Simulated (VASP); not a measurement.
# BeAl35N35 (a cell with a defect) in VASP: notebook, part 2 of 3

VASP 6.6.1. The steps go on from the part before.

## 3. Single point, PBE

Input file INCAR:

```
ALGO     = Normal         # electronic algorithm
EDIFF    = 1E-6           # SCF threshold, eV
ENCUT    = 520            # plane-wave cutoff, eV
GGA      = PE             # functional
ISIF     = 2              # what is computed and relaxed
ISMEAR   = -1             # smearing method
LASPH    = True           # aspherical terms in the spheres
LCHARG   = False          # write CHGCAR
LREAL    = Auto         
LWAVE    = False          # write WAVECAR
NBANDS   = 182            # bands
NELECT   = 280.0        
NELM     = 60             # most SCF steps
PREC     = Accurate       # precision mode
SIGMA    = 0.01           # smearing width, eV
```

Input file KPOINTS:

```
Automatic mesh
0
Gamma
  1 1 1
  0.25 0.25 0.25
```

Input file POSCAR:

```
BeAl35N35
1.0
    9.3892708692      0.0000000866      0.0000000000
   -4.6946355096      8.1313470524      0.0000000000
    0.0000000000      0.0000000000     10.0348065929
Al N Be
35 35 1
Direct
    0.2239871155      0.1127914977      0.2479534849
    0.0879300595      0.1779189446      0.5142733954
    0.2269349365      0.1114461821      0.7523446472
    0.1071730470      0.2149137151      0.9945792973
    0.2236769276      0.4458171297      0.1888459449
    0.0883446270      0.5783244719      0.5143967890
    0.2290958189      0.4486575385      0.7499849547
    0.1073320308      0.5605585629      0.9945880899
    0.2240038561      0.7793674162      0.2479357479
    0.1130737379      0.8906777774      0.4990357136
    0.2270339361      0.7838932685      0.7524159884
    0.1111466594      0.8897139102      1.0011342644
    0.5550906467      0.1116955254      0.2506736668
    0.4469412130      0.2283822081      0.5013947593
    0.5554449589      0.1118866033      0.7510266403
    0.4466698158      0.2246238283      1.0010720100
    0.5544234738      0.4469931118      0.2540502857
    0.5565523450      0.4454641656      0.7472569031
    0.4549471566      0.5616794371      0.9941329650
    0.5543800804      0.7756212560      0.2539877655
    0.4469581269      0.8870088579      0.5014395894
    0.5565220913      0.7793355013      0.7473127636
    0.4467073159      0.8904500315      1.0011038119
    0.8871171061      0.1109531188      0.2480488809
    0.7743612207      0.2212583066      0.5016841039
    0.8844460754      0.1102643701      0.7527073547
    0.7764160757      0.2223213632      1.0012671236
    0.8872136331      0.4442478984      0.2480588809
    0.7728439505      0.5570669552      0.4993470284
    0.8845428115      0.4422570817      0.7527234947
    0.7772354507      0.5568389884      1.0009850883
    0.8892724347      0.7786650859      0.2492101646
    0.7726922902      0.8837411245      0.4993373290
    0.8899851777      0.7790024468      0.7505618866
    0.7772144504      0.8885576532      1.0009770678
    0.2235209281      0.1139281706      0.4394452491
    0.1096409248      0.2202236732      0.1887062439
    0.2235411717      0.1114300285      0.9407251635
    0.1122701943      0.2244669194      0.6931725097
    0.1097714252      0.5570369232      0.1886848367
    0.2231639528      0.4459665330      0.9484516656
    0.1124264994      0.5557074647      0.6932979625
    0.2236881669      0.7785353094      0.4394881293
    0.1123990876      0.8899990917      0.1915589237
    0.2236266097      0.7809673422      0.9407735805
    0.1128945133      0.8903124515      0.6890594188
    0.5537952643      0.1113347351      0.4413807716
    0.4457105068      0.2250390554      0.1922847321
    0.5554307208      0.1121443505      0.9415378688
    0.4455510700      0.2230659804      0.6906243978
    0.5503609063      0.4521416816      0.4447227666
    0.4479660225      0.5578916222      0.1862155447
    0.5572931754      0.4453695818      0.9376208242
    0.4466167634      0.5572413638      0.6837201355
    0.5503339819      0.7669190647      0.4447948314
    0.4457202152      0.8884140880      0.1922870240
    0.5573160984      0.7807932469      0.9376853354
    0.4456067039      0.8903546459      0.6906878383
    0.8868889157      0.1114900844      0.4398854982
    0.7779047673      0.2227461811      0.1915213058
    0.8869057014      0.1108716497      0.9410288047
    0.7779140128      0.2227585194      0.6909041776
    0.8870331377      0.4438888122      0.4398408740
    0.7769177386      0.5558772933      0.1920269233
    0.8869866755      0.4447310333      0.9410019187
    0.7805420217      0.5571917667      0.6890777333
    0.8912296055      0.7800475324      0.4405767783
    0.7768845858      0.8886069469      0.1919286757
    0.8895561485      0.7791389870      0.9410452206
    0.7804747422      0.8908524562      0.6890591558
    0.4975816665      0.5830054452      0.5182284493
```

Potentials or basis: VASP PAW PBE potentials, release 64 (Al, N, Be).

Run with:

```sh
$ cat potpaw_PBE.64/Al/POTCAR potpaw_PBE.64/N/POTCAR potpaw_PBE.64/Be/POTCAR > POTCAR
$ mpirun -np 1 vasp_std > vasp.out
```

OUTCAR:

```text
EDIFF = 1E-6
   ENCUT = 520
   GGA = PE
   ISIF = 2
   ISMEAR = -1
   LASPH = True
   LREAL = Auto
   NELECT = 280.0
   NELM = 60
   PREC = Accurate

 ion  position               nearest neighbor table
   1  0.224  0.113  0.248-  48 1.89  44 1.90  37 1.90  36 1.92  16 3.07  12 3.07  10 3.10   4 3.10
                            13 3.11  17 3.12  14 3.12   9 3.13  32 3.14   2 3.15  24 3.15   5 3.18
   2  0.088  0.178  0.514-  36 1.82  59 1.83  39 1.83  10 2.83  33 2.87  26 2.93   3 2.94  24 3.15
                             1 3.15  14 3.16  25 3.17   7 3.23
   3  0.227  0.111  0.752-  50 1.88  38 1.89  46 1.91  39 1.94   2 2.94   4 3.03  16 3.07  11 3.08
                            12 3.08  15 3.08  14 3.09  10 3.11  18 3.12  34 3.14   7 3.16  26 3.21
   4  0.107  0.215  0.995-  38 1.87  61 1.87  41 1.93  37 1.95   5 2.71  26 3.03   3 3.03  12 3.07
                            35 3.08   1 3.10   7 3.10  24 3.11  27 3.14  16 3.14   8 3.24  19 3.26
   5  0.224  0.446  0.189-  52 1.82  40 1.83  37 1.83  41 2.41   4 2.71   8 2.71  19 2.71  17 3.17
                            20 3.17   1 3.18   9 3.19  28 3.21  24 3.21
   6  0.088  0.578  0.514-  43 1.82  63 1.83  42 1.83  10 2.83  29 2.87  30 2.93  11 2.93  28 3.15
                             9 3.15  21 3.16  25 3.17   7 3.23
   7  0.229  0.449  0.750-  54 1.89  42 1.91  39 1.91  41 1.99  19 3.06  22 3.09  18 3.09   8 3.10
                             4 3.10   3 3.16  11 3.16  30 3.21  26 3.21   6 3.23   2 3.23
   8  0.107  0.561  0.995-  65 1.87  45 1.87  41 1.93  40 1.95   5 2.71  30 3.03  11 3.03  12 3.07
                            31 3.08   9 3.10   7 3.10  28 3.11  27 3.14  23 3.14   4 3.24  19 3.26
   9  0.224  0.779  0.248-  56 1.89  44 1.89  40 1.90  43 1.92  23 3.07  12 3.07  10 3.10   8 3.10
                            13 3.11  20 3.12  21 3.12   1 3.13  32 3.14   6 3.15  28 3.15   5 3.19
  10  0.113  0.891  0.499-  67 1.90  46 1.91  43 1.91  36 1.91   2 2.83   6 2.83  32 3.10   1 3.10
                             9 3.10  34 3.11   3 3.11  11 3.11  21 3.15  14 3.15  33 3.16  29 3.16
  11  0.227  0.784  0.752-  58 1.88  45 1.89  46 1.90  42 1.95   6 2.93   8 3.03  23 3.07   3 3.08
                            12 3.08  15 3.08  21 3.09  10 3.11  22 3.12  34 3.14   7 3.16  30 3.21
  12  0.111  0.890  0.001-  45 1.90  69 1.90  38 1.90  44 1.91   1 3.07   9 3.07   4 3.07   8 3.07
                            32 3.07  11 3.08   3 3.08  34 3.09  35 3.13  31 3.13  23 3.15  16 3.15
  13  0.555  0.112  0.251-  48 1.90  60 1.91  56 1.91  47 1.91  27 3.08  23 3.08  16 3.08  25 3.09
                            21 3.11  14 3.11   1 3.11   9 3.11  28 3.12  24 3.12  17 3.15  20 3.15
  14  0.447  0.228  0.501-  50 1.90  51 1.91  47 1.92  36 1.92  18 3.03  17 3.05  29 3.07   3 3.09
                            15 3.10  25 3.11  13 3.11   1 3.12  10 3.15   2 3.16  21 3.21
  15  0.555  0.112  0.751-  50 1.90  58 1.90  62 1.91  49 1.91  25 3.07  11 3.08   3 3.08  27 3.09
[... 31 lines left out ...]
  31  0.777  0.557  0.001-  53 1.90  65 1.90  69 1.91  64 1.92  19 3.05  28 3.07  32 3.08  30 3.08
                             8 3.08  34 3.09  16 3.11  35 3.11  18 3.11  17 3.12  12 3.13  27 3.14
  32  0.889  0.779  0.249-  68 1.90  64 1.90  44 1.90  67 1.92  12 3.07  31 3.08  35 3.08  29 3.09
                            33 3.09  10 3.10  17 3.13  24 3.13  28 3.13  20 3.13   9 3.14   1 3.14
  33  0.773  0.884  0.499-  55 1.89  67 1.90  70 1.91  59 1.95  71 2.72   2 2.87  20 3.04  22 3.05
                            29 3.07  21 3.07  32 3.09  34 3.10  24 3.13  26 3.14  25 3.16  10 3.16
  34  0.890  0.779  0.751-  70 1.90  66 1.91  69 1.91  46 1.91  12 3.09  31 3.09  35 3.10  29 3.10
                            33 3.10  10 3.11  18 3.13  22 3.13  30 3.14  26 3.14  11 3.14   3 3.14
  35  0.777  0.889  0.001-  57 1.90  69 1.90  61 1.91  68 1.92  19 3.05  24 3.07  26 3.08  32 3.08
                             4 3.08  34 3.10  23 3.11  22 3.11  31 3.11  20 3.12  12 3.13  27 3.14
  36  0.224  0.114  0.439-   2 1.82  10 1.91  14 1.92   1 1.92
  37  0.110  0.220  0.189-   5 1.83   1 1.90  24 1.90   4 1.95
  38  0.224  0.111  0.941-   4 1.87   3 1.89  12 1.90  16 1.91
  39  0.112  0.224  0.693-   2 1.83   7 1.91   3 1.94  26 1.95
  40  0.110  0.557  0.189-   5 1.83   9 1.90  28 1.91   8 1.95
  41  0.223  0.446  0.948-   8 1.93   4 1.93  19 1.94   7 1.99   5 2.41
  42  0.112  0.556  0.693-   6 1.83   7 1.91  30 1.95  11 1.95
  43  0.224  0.779  0.439-   6 1.82  10 1.91  21 1.92   9 1.92
  44  0.112  0.890  0.192-   9 1.89   1 1.90  32 1.90  12 1.91
  45  0.224  0.781  0.941-   8 1.87  11 1.89  12 1.90  23 1.91
  46  0.113  0.890  0.689-  11 1.90  10 1.91   3 1.91  34 1.91
  47  0.554  0.111  0.441-  25 1.89  13 1.91  14 1.92  21 1.92
[... 281 lines left out ...]
   LREAL  =      T    real-space projection
   EDIFFG = 0.1E-04   stopping-criterion for IOM
   NSW    =      0    number of steps for IOM
   IBRION =     -1    ionic relax: 0-MD 1-quasi-New 2-CG
   NFREE  =      0    steps in history (QN), initial steepest desc. (CG)
   ISIF   =      2    stress and relaxation
   ISYM   =      2    0-nonsym 1-usesym 2-fastsym
   POTIM  = 0.5000    time-step for ionic-motion
   TEBEG  =    0.0;   TEEND  =   0.0 temperature during run
   PSTRESS=    0.0 pullay stress
   NELECT =     280.0000    total number of electrons
   NUPDOWN=      -1.0000    fix difference up-down
   EMIN   =  10.00;   EMAX   =-10.00  energy-range for DOS
   EFERMI =   0.00;   METHOD = LEGACY
   ISMEAR =    -1;   SIGMA  =   0.01  broadening in eV -4-tet -1-fermi 0-gaus
   EFERMI_NEDOS =   21; number of points for ismear=-14 and -15
   IALGO  =     38    algorithm
   IMIX   =      4    mixing-type and parameters
     AMIX     =   0.40;   BMIX     =  1.00
     AMIX_MAG =   1.60;   BMIX_MAG =  1.00
  volume/ion in A,a.u.               =      10.79        72.82
  Fermi-wavevector in a.u.,A,eV,Ry     =   1.170468  2.211865 18.639933  1.369996
  Thomas-Fermi vector in A             =   2.306926
   LORBIT       =      0    0 simple, 1 ext, 2 COOP (PROOUT), +10 PAW based schemes
   GGA     = PE    functional components
   LHFCALC =     F    Hartree Fock is set to
   AEXX    =    0.0000 exact exchange contribution
   IVDW    =     0    specifies the selected vdW correction
   LEPSILON=     F    determine dielectric tensor
   LRPA    =     F    only Hartree local field effects (RPA)
 non-spin polarized calculation
  energy-cutoff  :      520.00
  volume of cell :      766.13
 maximum number of plane-waves:     20622
 NGX is ok and might be reduce to    70
   NGX = 35   NGY = 35   NGZ = 37

 number of electron     279.9999987 magnetization

 Free energy of the ion-electron system (eV)
  ---------------------------------------------------
  ext. energy  EPLUGINS =         0.00000000
  ---------------------------------------------------
  free energy    TOTEN  =      -538.06207892 eV

  energy without entropy =     -538.06207892  energy(sigma->0) =     -538.06207892

 E-fermi :   5.8350     XC(G=0): -10.6717

 val. band max:        5.5837308794   @ k =   0.2500   0.2500   0.2500
 cond. band min:       8.1163418033   @ k =   0.5000   0.2500   0.2500
 fundamental gap:      2.5326109240
 Fermi energy:         5.8350310789

 k-point     1 :       0.2500    0.2500    0.2500
  band No.  band energies     occupation
      1      -9.0231      2.00000
      2      -8.7412      2.00000
      3      -8.6809      2.00000
      4      -8.5363      2.00000
      5      -8.3074      2.00000
      6      -8.2373      2.00000
[... 919 lines left out ...]
    151      11.5568      0.00000
    152      11.6044      0.00000
 [bands above 152 left out]

------------------------ aborting loop because EDIFF is reached ----------------------------------------

  FORCE on cell =-STRESS in cart. coord.  units (eV):
  Direction    XX          YY          ZZ          XY          YZ          ZX
  --------------------------------------------------------------------------------------
  -------------------------------------------------------------------------------------
  Total      -16.3347286    -18.7005125    -18.0130450      0.4447347      0.6032953      1.0165143
  in kB      -34.1600998    -39.1075598    -37.6698891      0.9300540      1.2616449      2.1257917
  external PRESSURE =     -36.9791829 kB  Pullay stress =       0.0000000 kB

 VOLUME and BASIS-vectors are now :
 -----------------------------------------------------------------------------
  energy-cutoff  :      520.00
  volume of cell :      766.13
      direct lattice vectors                 reciprocal lattice vectors
     9.389270869  0.000000087  0.000000000     0.106504542  0.061490427  0.000000000
    -4.694635510  8.131347052  0.000000000    -0.000000001  0.122980853  0.000000000
     0.000000000  0.000000000 10.034806593     0.000000000  0.000000000  0.099653141

 POSITION                                       TOTAL-FORCE (eV/Angst)
 -----------------------------------------------------------------------------------
      1.57356      0.91715      2.48817         0.031244     -0.021227     -0.000656
     -0.00967      1.44672      5.16063        -0.012484      0.006006      0.013437
      1.60755      0.90621      7.54963         0.023653     -0.017508     -0.005343
     -0.00266      1.74754      9.98041        -0.026710      0.014270      0.001455
      0.00721      3.62509      1.89503         0.036610     -0.022438     -0.000532
     -1.88553      4.70256      5.16187        -0.025325      0.013853     -0.012169
[... 63 lines left out ...]
      3.14586      7.24383      6.91458        -0.036868      0.023229      0.004976
      1.93493      4.74062      5.20032        -0.016941     -0.005457      0.022399
 -----------------------------------------------------------------------------------
    total drift:                                0.009026     -0.018633      0.030398

  FREE ENERGIE OF THE ION-ELECTRON SYSTEM (eV)
  ---------------------------------------------------
  free  energy   TOTEN  =      -538.0620789195 eV

  energy  without entropy=     -538.0620789195  energy(sigma->0) =     -538.06207892
```

Wall time 18 min (1 thread of Intel Xeon 6975P-C (Granite Rapids), shared host); peak memory 1.1 GiB.

What came out:

```yaml
Free_energy: -538.0621 eV
Largest_force: 0.067 eV/Å
```

Forces on the atoms (eV/Å):
```
Al   0.031 -0.021 -0.001
Al  -0.012  0.006  0.013
Al   0.024 -0.018 -0.005
Al  -0.027  0.014  0.001
Al   0.037 -0.022 -0.001
Al  -0.025  0.014 -0.012
Al   0.026 -0.019 -0.014
Al  -0.031  0.018 -0.002
Al   0.030 -0.012  0.000
Al  -0.027  0.014 -0.005
Al   0.025 -0.010  0.000
Al  -0.028  0.014  0.002
Al   0.030 -0.022  0.005
Al  -0.027 -0.002  0.001
Al   0.022 -0.018  0.002
Al  -0.023  0.014 -0.001
Al   0.027 -0.018  0.000
Al   0.023 -0.014  0.001
Al  -0.023  0.018  0.003
Al   0.026 -0.006  0.013
Al  -0.019  0.015  0.000
Al   0.030 -0.011 -0.002
Al  -0.023  0.015  0.000
Al   0.023 -0.019  0.006
Al  -0.020  0.005  0.004
Al   0.020 -0.020  0.002
Al  -0.028  0.013  0.000
Al   0.025 -0.019  0.003
Al  -0.030  0.022 -0.003
Al   0.017 -0.016  0.001
Al  -0.029  0.019  0.004
Al   0.022 -0.007  0.001
Al  -0.024  0.013  0.012
Al   0.014 -0.012 -0.002
Al  -0.024  0.012  0.001
N    0.048 -0.023 -0.005
N   -0.029  0.032 -0.008
N    0.042 -0.022  0.003
N   -0.024  0.023  0.015
N   -0.051  0.038  0.020
N    0.037 -0.026 -0.002
N   -0.026  0.011 -0.007
N    0.020 -0.046  0.000
N   -0.038  0.028 -0.009
N    0.032 -0.030  0.004
N   -0.034  0.021 -0.003
N    0.035 -0.021  0.004
N   -0.043  0.024 -0.005
N    0.035 -0.021  0.001
N   -0.032  0.022  0.001
N    0.049 -0.010 -0.023
N   -0.038  0.006 -0.006
N    0.039 -0.028  0.004
N   -0.036  0.013  0.033
N    0.029  0.001 -0.042
N   -0.038  0.022 -0.001
N    0.028 -0.027 -0.002
N   -0.035  0.023 -0.004
N    0.016 -0.005 -0.016
N   -0.038  0.029  0.000
N    0.038 -0.012 -0.006
N   -0.033  0.029 -0.003
N    0.044  0.004  0.008
N   -0.037  0.021 -0.007
N    0.043 -0.016  0.004
N   -0.038  0.022 -0.005
N    0.054 -0.035 -0.007
N   -0.037  0.020  0.007
N    0.041 -0.024  0.002
N   -0.037  0.023  0.005
Be  -0.017 -0.005  0.022
```

Levels at points of the mesh, in eV from the Fermi level:
```tsv
k point	band 137	band 138	band 139	band 140	band 141	band 142	band 143	band 144
(0.25, 0.25, 0.25)	-0.52	-0.43	-0.38	-0.25	2.28	4.61	4.73	4.87
```

Caveat: the cell carries a net charge on a neutralising background, which shifts energy and pressure; the cell is charged against a uniform background, so pressure and absolute levels hang on convention.

(Continued in part 3 of 3.)
